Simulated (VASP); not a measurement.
# LiInPt (P-6m2) in VASP: further runs

The runs below take LiInPt through single point, relaxation of cell and atoms, with PBEsol.

Program: VASP 6.6.1. These are calculated values, not measurements. Logs are shortened: lines on timing, memory, paths and dates and some standing lists are left out, and cuts for length are marked.

## (1) The cell of the first run

Symmetry: P-6m2, No. 187, hexagonal system. Conventional cell: a = 4.349 Å, b = 4.349 Å, c = 2.833 Å, α = 90.00°, β = 90.00°, γ = 120.00°. Li (site symmetry -6m2) has 3 Pt at 2.51 Å and 2 Li at 2.83 Å and 6 In at 2.88 Å within 3.3 Å. Within 3.7 Å of In (site symmetry -6m2) lie 2 In at 2.83 Å and 6 Li at 2.88 Å and 6 Pt at 2.88 Å. Within 3.3 Å of Pt (site symmetry -6m2) lie 3 Li at 2.51 Å and 2 Pt at 2.83 Å and 6 In at 2.88 Å.

## (2) Single point, PBEsol

INCAR

```
ALGO     = Fast           # electronic algorithm
EDIFF    = 1E-7           # SCF threshold, eV
ENCUT    = 520            # plane-wave cutoff, eV
GGA      = PS             # functional
ISIF     = 2              # what is computed and relaxed
ISMEAR   = 0              # smearing method
LASPH    = T              # aspherical terms in the spheres
LCHARG   = F              # write CHGCAR
LREAL    = F              # projectors in reciprocal space
LWAVE    = F              # write WAVECAR
NBANDS   = 20             # bands
NELM     = 100            # most SCF steps
PREC     = Accurate       # precision mode
SIGMA    = 0.1            # smearing width, eV
```

KPOINTS

```
k-points
0
Gamma
  12 12 14
```

POSCAR

```
LiInPt
1.0
    4.3490294662      0.0000000000      0.0000000000
   -2.1745147331      3.7663699996      0.0000000000
    0.0000000000      0.0000000000      2.8325118706
Li In Pt
1 1 1
Direct
    0.0000000000      0.0000000000      0.0000000000
    0.3333333333      0.6666666667      0.5000000000
    0.6666666667      0.3333333333      0.0000000000
```

Potentials or basis: VASP PAW PBE potentials, release 64 (Li_sv, In_d, Pt).

Launch:

```console
cat potpaw_PBE.64/Li_sv/POTCAR potpaw_PBE.64/In_d/POTCAR potpaw_PBE.64/Pt/POTCAR > POTCAR
mpirun -np 1 vasp_std > vasp.out
```

OUTCAR:

```text
EDIFF = 1E-7
   ENCUT = 520
   GGA = PS
   ISIF = 2
   ISMEAR = 0
   LASPH = T
   LREAL = F
   NELM = 100
   PREC = Accurate

 ion  position               nearest neighbor table
   1  0.000  0.000  0.000-   3 2.51   3 2.51   3 2.51   2 2.88   2 2.88   2 2.88   2 2.88   2 2.88
                             2 2.88
   2  0.333  0.667  0.500-   1 2.88   1 2.88   3 2.88   3 2.88   3 2.88   3 2.88   1 2.88   1 2.88
                             1 2.88   1 2.88   3 2.88   3 2.88
   3  0.667  0.333  0.000-   1 2.51   1 2.51   1 2.51   2 2.88   2 2.88   2 2.88   2 2.88   2 2.88
                             2 2.88

  LATTYP: Found a hexagonal cell.
 ALAT       =     4.3490294662
 C/A-ratio  =     0.6512974659

  Lattice vectors:

 A1 = (   4.3490294662,   0.0000000000,   0.0000000000)
 A2 = (  -2.1745147331,   3.7663699996,   0.0000000000)
 A3 = (   0.0000000000,   0.0000000000,   2.8325118706)

Analysis of symmetry for initial positions (statically):
=====================================================================
 Subroutine PRICEL returns:
 Original cell was already a primitive cell.

 Routine SETGRP: Setting up the symmetry group for a
 hexagonal supercell.

 Subroutine GETGRP returns: Found 12 space group operations
 (whereof 12 operations were pure point group operations)
 out of a pool of 24 trial point group operations.

The static configuration has the point symmetry D_3h.

Analysis of symmetry for dynamics (positions and initial velocities):
=====================================================================
 Subroutine PRICEL returns:
 Original cell was already a primitive cell.

 Routine SETGRP: Setting up the symmetry group for a
 hexagonal supercell.

 Subroutine GETGRP returns: Found 12 space group operations
 (whereof 12 operations were pure point group operations)
 out of a pool of 24 trial point group operations.

The dynamic configuration has the point symmetry D_3h.

 Subroutine INISYM returns: Found 12 space group operations
 (whereof 12 operations are pure point group operations),
 and found     1 'primitive' translations

----------------------------------------------------------------------------------------

                                     Primitive cell

  volume of cell :      46.3967

  direct lattice vectors                    reciprocal lattice vectors
     4.349029466  0.000000000  0.000000000     0.229936359  0.132753819  0.000000000
    -2.174514733  3.766370000  0.000000000     0.000000000  0.265507637  0.000000000
     0.000000000  0.000000000  2.832511871     0.000000000  0.000000000  0.353043534

  length of vectors
     4.349029466  4.349029466  2.832511871     0.265507637  0.265507637  0.353043534

  position of ions in fractional coordinates (direct lattice)
     0.000000000  0.000000000  0.000000000
     0.333333333  0.666666667  0.500000000
     0.666666667  0.333333333  0.000000000

  ion indices of the primitive-cell ions
   primitive index   ion index
                 1           1
                 2           2
                 3           3

----------------------------------------------------------------------------------------

 KPOINTS: k-points

Automatic generation of k-mesh.
 Grid dimensions read from file:
 generate k-points for:   12   12   14

 Generating k-lattice:

  Cartesian coordinates                     Fractional coordinates (reciprocal lattice)
     0.019161363  0.011062818  0.000000000     0.083333333  0.000000000  0.000000000
     0.000000000  0.022125636  0.000000000     0.000000000  0.083333333  0.000000000
     0.000000000  0.000000000  0.025217395     0.000000000  0.000000000  0.071428571

  Length of vectors
     0.022125636  0.022125636  0.025217395

  Shift w.r.t. Gamma in fractional coordinates (k-lattice)
     0.000000000  0.000000000  0.000000000

 Subroutine IBZKPT returns following result:
 ===========================================

 Found    152 irreducible k-points:

 Following reciprocal coordinates:
            Coordinates               Weight
  0.000000  0.000000  0.000000      1.000000
  0.083333  0.000000  0.000000      6.000000
  0.166667  0.000000  0.000000      6.000000
  0.250000  0.000000  0.000000      6.000000
  0.333333  0.000000  0.000000      6.000000
  0.416667 -0.000000  0.000000      6.000000
[... 16 lines left out ...]
  0.250000  0.000000  0.071429     12.000000
  0.333333  0.000000  0.071429     12.000000
 [... further k-points ...]
   k-points           NKPTS =    152   k-points in BZ     NKDIM =    152   number of bands    NBANDS=     20
   number of dos      NEDOS =    301   number of ions     NIONS =      3
   total plane-waves  NPLWV =  24576
   dimension x,y,z NGX =    32 NGY =   32 NGZ =   24
   dimension x,y,z NGXF=    64 NGYF=   64 NGZF=   48
   ions per type =               1   1   1
   NGX,Y,Z   is equivalent  to a cutoff of  12.23, 12.23, 14.09 a.u.
   NGXF,Y,Z  is equivalent  to a cutoff of  24.46, 24.46, 28.17 a.u.
 SYSTEM =  unknown system
   PREC   = accura    normal or accurate (medium, high low for compatibility)
   ISTART =      0    job   : 0-new  1-cont  2-samecut
   ICHARG =      2    charge: 1-file 2-atom 10-const
   ISPIN  =      1    spin polarized calculation?
   LNONCOLLINEAR =      F non collinear calculations
   LSORBIT =      F    spin-orbit coupling
   LASPH  =      T    aspherical Exc in radial PAW
   ENCUT  =  520.0 eV  38.22 Ry    6.18 a.u.   8.09  8.09  5.27*2*pi/ulx,y,z
   NELM   =    100;   NELMIN=  2; NELMDL= -5     # of ELM steps
   EDIFF  = 0.1E-06   stopping-criterion for ELM
   LREAL  =      F    real-space projection
   EDIFFG = 0.1E-05   stopping-criterion for IOM
   NSW    =      0    number of steps for IOM
   IBRION =     -1    ionic relax: 0-MD 1-quasi-New 2-CG
   NFREE  =      0    steps in history (QN), initial steepest desc. (CG)
   ISIF   =      2    stress and relaxation
   ISYM   =      2    0-nonsym 1-usesym 2-fastsym
   POTIM  = 0.5000    time-step for ionic-motion
   TEBEG  =    0.0;   TEEND  =   0.0 temperature during run
   PSTRESS=    0.0 pullay stress
   NELECT =      26.0000    total number of electrons
   NUPDOWN=      -1.0000    fix difference up-down
   EMIN   =  10.00;   EMAX   =-10.00  energy-range for DOS
   EFERMI =   0.00;   METHOD = LEGACY
   ISMEAR =     0;   SIGMA  =   0.10  broadening in eV -4-tet -1-fermi 0-gaus
   EFERMI_NEDOS =   21; number of points for ismear=-14 and -15
   IALGO  =     68    algorithm
   IMIX   =      4    mixing-type and parameters
     AMIX     =   0.40;   BMIX     =  1.00
     AMIX_MAG =   1.60;   BMIX_MAG =  1.00
  volume/ion in A,a.u.               =      15.47       104.37
  Fermi-wavevector in a.u.,A,eV,Ry     =   1.349699  2.550561 24.785561  1.821687
  Thomas-Fermi vector in A             =   2.477264
   LORBIT       =      0    0 simple, 1 ext, 2 COOP (PROOUT), +10 PAW based schemes
   GGA     = PS    functional components
   LHFCALC =     F    Hartree Fock is set to
   AEXX    =    0.0000 exact exchange contribution
   IVDW    =     0    specifies the selected vdW correction
   LEPSILON=     F    determine dielectric tensor
   LRPA    =     F    only Hartree local field effects (RPA)
 non-spin polarized calculation
 RMM-DIIS sequential band-by-band and
 Gauss-broadening in eV      SIGMA  =   0.10
  energy-cutoff  :      520.00
  volume of cell :       46.40
 maximum number of plane-waves:      1268
   NGX = 17   NGY = 17   NGZ = 11

 number of electron      26.0000001 magnetization

 Free energy of the ion-electron system (eV)
  ---------------------------------------------------
  ext. energy  EPLUGINS =         0.00000000
  ---------------------------------------------------
  free energy    TOTEN  =       -13.47516594 eV

  energy without entropy =      -13.47236504  energy(sigma->0) =      -13.47376549

 E-fermi :   8.6879     XC(G=0): -11.5843

 val. band max:        8.6693477338   @ k =   0.3333   0.0000   0.4286
 cond. band min:       8.7499539643   @ k =   0.4167   0.1667   0.2143
 fundamental gap:      0.0806062305
 Fermi energy:         8.6878783628

 k-point     1 :       0.0000    0.0000    0.0000
  band No.  band energies     occupation
      1     -36.4081      2.00000
      2      -6.4567      2.00000
      3      -5.8292      2.00000
      4      -5.8292      2.00000
      5      -5.6007      2.00000
      6      -5.6007      2.00000
[... 12 lines left out ...]
     19      17.1653      0.00000
     20      24.2370      0.00000

 k-point     2 :       0.0833    0.0000    0.0000
  band No.  band energies     occupation
      1     -36.4081      2.00000
      2      -6.4557      2.00000
      3      -5.8318      2.00000
      4      -5.8268      2.00000
      5      -5.6010      2.00000
      6      -5.6008      2.00000
[... 12 lines left out ...]
     19      17.2921      0.00000
     20      24.1081      0.00000

 k-point     3 :       0.1667    0.0000    0.0000
  band No.  band energies     occupation
      1     -36.4080      2.00000
      2      -6.4529      2.00000
      3      -5.8387      2.00000
      4      -5.8203      2.00000
      5      -5.6021      2.00000
      6      -5.6009      2.00000
[... 12 lines left out ...]
     19      17.6635      0.00000
     20      23.7896      0.00000

 k-point     4 :       0.2500    0.0000    0.0000
  band No.  band energies     occupation
      1     -36.4078      2.00000
      2      -6.4491      2.00000
      3      -5.8480      2.00000
      4      -5.8115      2.00000
      5      -5.6034      2.00000
      6      -5.6012      2.00000
[... 12 lines left out ...]
     19      18.5347      0.00000
     20      23.5560      0.00000

 k-point     5 :       0.3333    0.0000    0.0000
  band No.  band energies     occupation
      1     -36.4075      2.00000
      2      -6.4453      2.00000
      3      -5.8570      2.00000
      4      -5.8026      2.00000
      5      -5.6047      2.00000
      6      -5.6014      2.00000
[... 12 lines left out ...]
     19      20.2463      0.00000
     20      22.8644      0.00000

 k-point     6 :       0.4167   -0.0000    0.0000
  band No.  band energies     occupation
      1     -36.4074      2.00000
      2      -6.4426      2.00000
      3      -5.8635      2.00000
      4      -5.7961      2.00000
      5      -5.6057      2.00000
      6      -5.6016      2.00000
[... 12 lines left out ...]
     19      21.2272      0.00000
     20      21.9320      0.00000

 k-point     7 :       0.5000    0.0000    0.0000
  band No.  band energies     occupation
      1     -36.4073      2.00000
      2      -6.4416      2.00000
      3      -5.8658      2.00000
      4      -5.7937      2.00000
      5      -5.6061      2.00000
      6      -5.6017      2.00000
[... 12 lines left out ...]
     19      20.6380      0.00000
     20      21.2240      0.00000
[... 277 lines left out ...]
 k-point    20 :       0.0000    0.0000    0.0714
  band No.  band energies     occupation
      1     -36.4074      2.00000
      2      -6.4052      2.00000
      3      -5.8272      2.00000
      4      -5.8272      2.00000
      5      -5.6279      2.00000
      6      -5.6279      2.00000
[... 12 lines left out ...]
     19      17.1304      0.00000
     20      24.5675      0.00000

 k-point    21 :       0.0833    0.0000    0.0714
  band No.  band energies     occupation
      1     -36.4073      2.00000
      2      -6.4041      2.00000
      3      -5.8295      2.00000
      4      -5.8247      2.00000
      5      -5.6281      2.00000
      6      -5.6281      2.00000
[... 12 lines left out ...]
     19      17.2856      0.00000
     20      24.1950      0.00000

 k-point    22 :       0.1667    0.0000    0.0714
  band No.  band energies     occupation
      1     -36.4072      2.00000
      2      -6.4012      2.00000
      3      -5.8357      2.00000
      4      -5.8180      2.00000
      5      -5.6289      2.00000
      6      -5.6286      2.00000
[... 12 lines left out ...]
     19      17.8032      0.00000
     20      23.3734      0.00000

 k-point    23 :       0.2500    0.0000    0.0714
  band No.  band energies     occupation
      1     -36.4070      2.00000
      2      -6.3973      2.00000
      3      -5.8441      2.00000
      4      -5.8089      2.00000
      5      -5.6300      2.00000
      6      -5.6293      2.00000
[... 12 lines left out ...]
     19      18.8635      0.00000
     20      22.5642      0.00000

 k-point    24 :       0.3333    0.0000    0.0714
  band No.  band energies     occupation
      1     -36.4068      2.00000
      2      -6.3935      2.00000
      3      -5.8523      2.00000
      4      -5.7998      2.00000
      5      -5.6310      2.00000
      6      -5.6299      2.00000
[... 12 lines left out ...]
     19      20.2121      0.00000
     20      21.8674      0.00000

 [... further k-points ...]
[... 5 lines left out ...]
  --------------------------------------------------------------------------------------
  -------------------------------------------------------------------------------------
  Total        0.5904500      0.5904500      0.5474483      0.0000000      0.0000000      0.0000000
  in kB       20.3895024     20.3895024     18.9045612      0.0000000      0.0000000      0.0000000
  external PRESSURE =      19.8945220 kB  Pullay stress =       0.0000000 kB

 VOLUME and BASIS-vectors are now :
 -----------------------------------------------------------------------------
  energy-cutoff  :      520.00
  volume of cell :       46.40
      direct lattice vectors                 reciprocal lattice vectors
     4.349029466  0.000000000  0.000000000     0.229936359  0.132753819  0.000000000
    -2.174514733  3.766370000  0.000000000     0.000000000  0.265507637  0.000000000
     0.000000000  0.000000000  2.832511871     0.000000000  0.000000000  0.353043534

 POSITION                                       TOTAL-FORCE (eV/Angst)
 -----------------------------------------------------------------------------------
      0.00000      0.00000      0.00000         0.000000     -0.000000      0.000000
     -0.00000      2.51091      1.41626        -0.000000      0.000000      0.000000
      2.17451      1.25546      0.00000         0.000000     -0.000000      0.000000
 -----------------------------------------------------------------------------------
    total drift:                               -0.000000      0.000000     -0.000000

  FREE ENERGIE OF THE ION-ELECTRON SYSTEM (eV)
  ---------------------------------------------------
  free  energy   TOTEN  =       -13.4751659365 eV

  energy  without entropy=      -13.4723650415  energy(sigma->0) =      -13.47376549
```

Wall time 96 s (1 thread of Intel Xeon 6975P-C (Granite Rapids), shared host); peak memory 0.28 GiB.

Results:

* Free energy: -13.4752 eV
* Band gap on the k mesh: zero (bands 13 and 14 overlap by 4.83 eV)

Levels at points of the mesh, in eV from the Fermi level:
```
           k point  band 9  band 10  band 11  band 12  band 13  band 14  band 15  band 16  band 17  band 18
(0.00, 0.00, 0.00)   -4.37    -4.37    -1.65    -1.65     2.20     2.20     3.32     4.74     4.74     6.68
(0.50, 0.00, 0.00)   -4.24    -3.09    -2.95    -1.82    -1.64    -1.54     3.78    10.26    10.81    11.56
(0.00, 0.00, 0.50)   -3.91    -3.91    -2.96    -2.96     0.89     5.31     5.31     6.63     6.63     6.68
(0.50, 0.00, 0.50)   -4.33    -2.58    -2.40    -1.60    -0.81     1.52     2.70     4.31     4.64     6.35
```

Caveat: the cutoff is under 1.25 times the usual one of these potentials, so pressure, stress and relaxed cells hold a basis-set (Pulay) error; the PAW data sets were made with another functional, which shifts forces and pressure a little; spin-orbit coupling is left out, which moves the levels of the heavy elements.

## (3) Single point, PBEsol

This run uses another cell than the first one, of 13.81 Å³/atom.

INCAR

```
SYSTEM = LiInPt
PREC = Accurate
ENCUT = 520
EDIFF = 1E-6
ISMEAR = 0
SIGMA = 0.1
LREAL = .False.
LASPH = .True.
NELM = 60
ALGO = Fast
ISIF = 2
LWAVE = .False.
LCHARG = .True.
GGA = PS
LELF = .True.
LVHAR = .True.
NBANDS = 20
```

KPOINTS

```
Automatic mesh
0
Gamma
  12 12 16
  0 0 0
```

POSCAR

```
LiInPt
1.0
    4.1710508274      0.0000000000      0.0000000000
   -2.0855254137      3.6122359770      0.0000000000
    0.0000000000      0.0000000000      2.7504139633
Li In Pt
1 1 1
Direct
    0.0000000000      0.0000000000      0.0000000000
    0.3333333333      0.6666666667      0.5000000000
    0.6666666667      0.3333333333      0.0000000000
```

Potentials or basis: VASP PAW PBE potentials, release 64 (Li_sv, In_d, Pt).

Launch:

```console
cat potpaw_PBE.64/Li_sv/POTCAR potpaw_PBE.64/In_d/POTCAR potpaw_PBE.64/Pt/POTCAR > POTCAR
mpirun -np 1 vasp_std > vasp.out
```

Wall time 69 s (1 thread of Intel Xeon 6975P-C (Granite Rapids), shared host); peak memory 0.27 GiB.

The run converged. Its results:

```
Free energy            : -13.1566 eV
Band gap on the k mesh : zero (bands 13 and 14 overlap by 5.73 eV)
```

Levels at points of the mesh, in eV from the Fermi level:
| k point | band 10 | band 11 | band 12 | band 13 | band 14 | band 15 | band 16 | band 17 |
| --- | --- | --- | --- | --- | --- | --- | --- | --- |
| (0.00, 0.00, 0.00) | -5.13 | -1.98 | -1.98 | 2.30 | 2.30 | 4.15 | 5.17 | 5.17 |
| (0.50, 0.00, 0.00) | -3.62 | -3.39 | -2.22 | -1.96 | -1.94 | 4.36 | 10.72 | 11.43 |
| (0.00, 0.00, 0.50) | -4.54 | -3.47 | -3.47 | 0.98 | 5.48 | 5.48 | 6.81 | 6.92 |
| (0.50, 0.00, 0.50) | -3.04 | -2.78 | -2.01 | -0.98 | 1.81 | 2.99 | 4.39 | 4.82 |

Caveat: the cutoff is under 1.25 times the usual one of these potentials, so pressure, stress and relaxed cells hold a basis-set (Pulay) error; the PAW data sets were made with another functional, which shifts forces and pressure a little; spin-orbit coupling is left out, which moves the levels of the heavy elements.

## (4) Single point, PBEsol

This run uses another cell than the first one, of 15.74 Å³/atom.

INCAR

```
SYSTEM = LiInPt
  ALGO = Fast
  EDIFF = 1E-6
  ENCUT = 520
  GGA = PS
  ISIF = 2
  ISMEAR = 0
  LASPH = .True.
  LCHARG = .False.
  LREAL = .False.
  LWAVE = .False.
  NBANDS = 20
  NELM = 100
  PREC = Accurate
  SIGMA = 0.1
```

KPOINTS

```
k-points
0
Gamma
  12 12 14
  0 0 0
```

POSCAR

```
LiInPt
1.0
    4.3773629169      0.0000000000      0.0000000000
   -2.1886814584      3.7909074876      0.0000000000
    0.0000000000      0.0000000000      2.8451465867
Li In Pt
1 1 1
Direct
    0.0000000000      0.0000000000      0.0000000000
    0.3333333333      0.6666666667      0.5000000000
    0.6666666667      0.3333333333      0.0000000000
```

Launch:

```console
cat potpaw_PBE.64/Li_sv/POTCAR potpaw_PBE.64/In_d/POTCAR potpaw_PBE.64/Pt/POTCAR > POTCAR
mpirun -np 1 vasp_std > vasp.out
```

It took 94 s on 1 thread of Intel Xeon 6975P-C (Granite Rapids), shared host; peak memory 0.29 GiB.

It converged, with:

| Property | Result |
| --- | --- |
| Free energy | -13.4809 eV |
| Band gap on the k mesh | zero (bands 13 and 14 overlap by 4.75 eV) |

Levels at points of the mesh, in eV from the Fermi level:
```csv
k point,band 11,band 12,band 13,band 14,band 15,band 16
"(0.00, 0.00, 0.00)",-1.61,-1.61,2.17,2.17,3.19,4.66
"(0.50, 0.00, 0.00)",-2.90,-1.78,-1.61,-1.49,3.68,10.17
"(0.00, 0.00, 0.50)",-2.90,-2.90,0.87,5.26,5.26,6.52
"(0.50, 0.00, 0.50)",-2.36,-1.56,-0.80,1.46,2.65,4.29
```

Caveat: the cutoff is under 1.25 times the usual one of these potentials, so pressure, stress and relaxed cells hold a basis-set (Pulay) error; the PAW data sets were made with another functional, which shifts forces and pressure a little; spin-orbit coupling is left out, which moves the levels of the heavy elements.

(Part 1 of 2 ends here.)
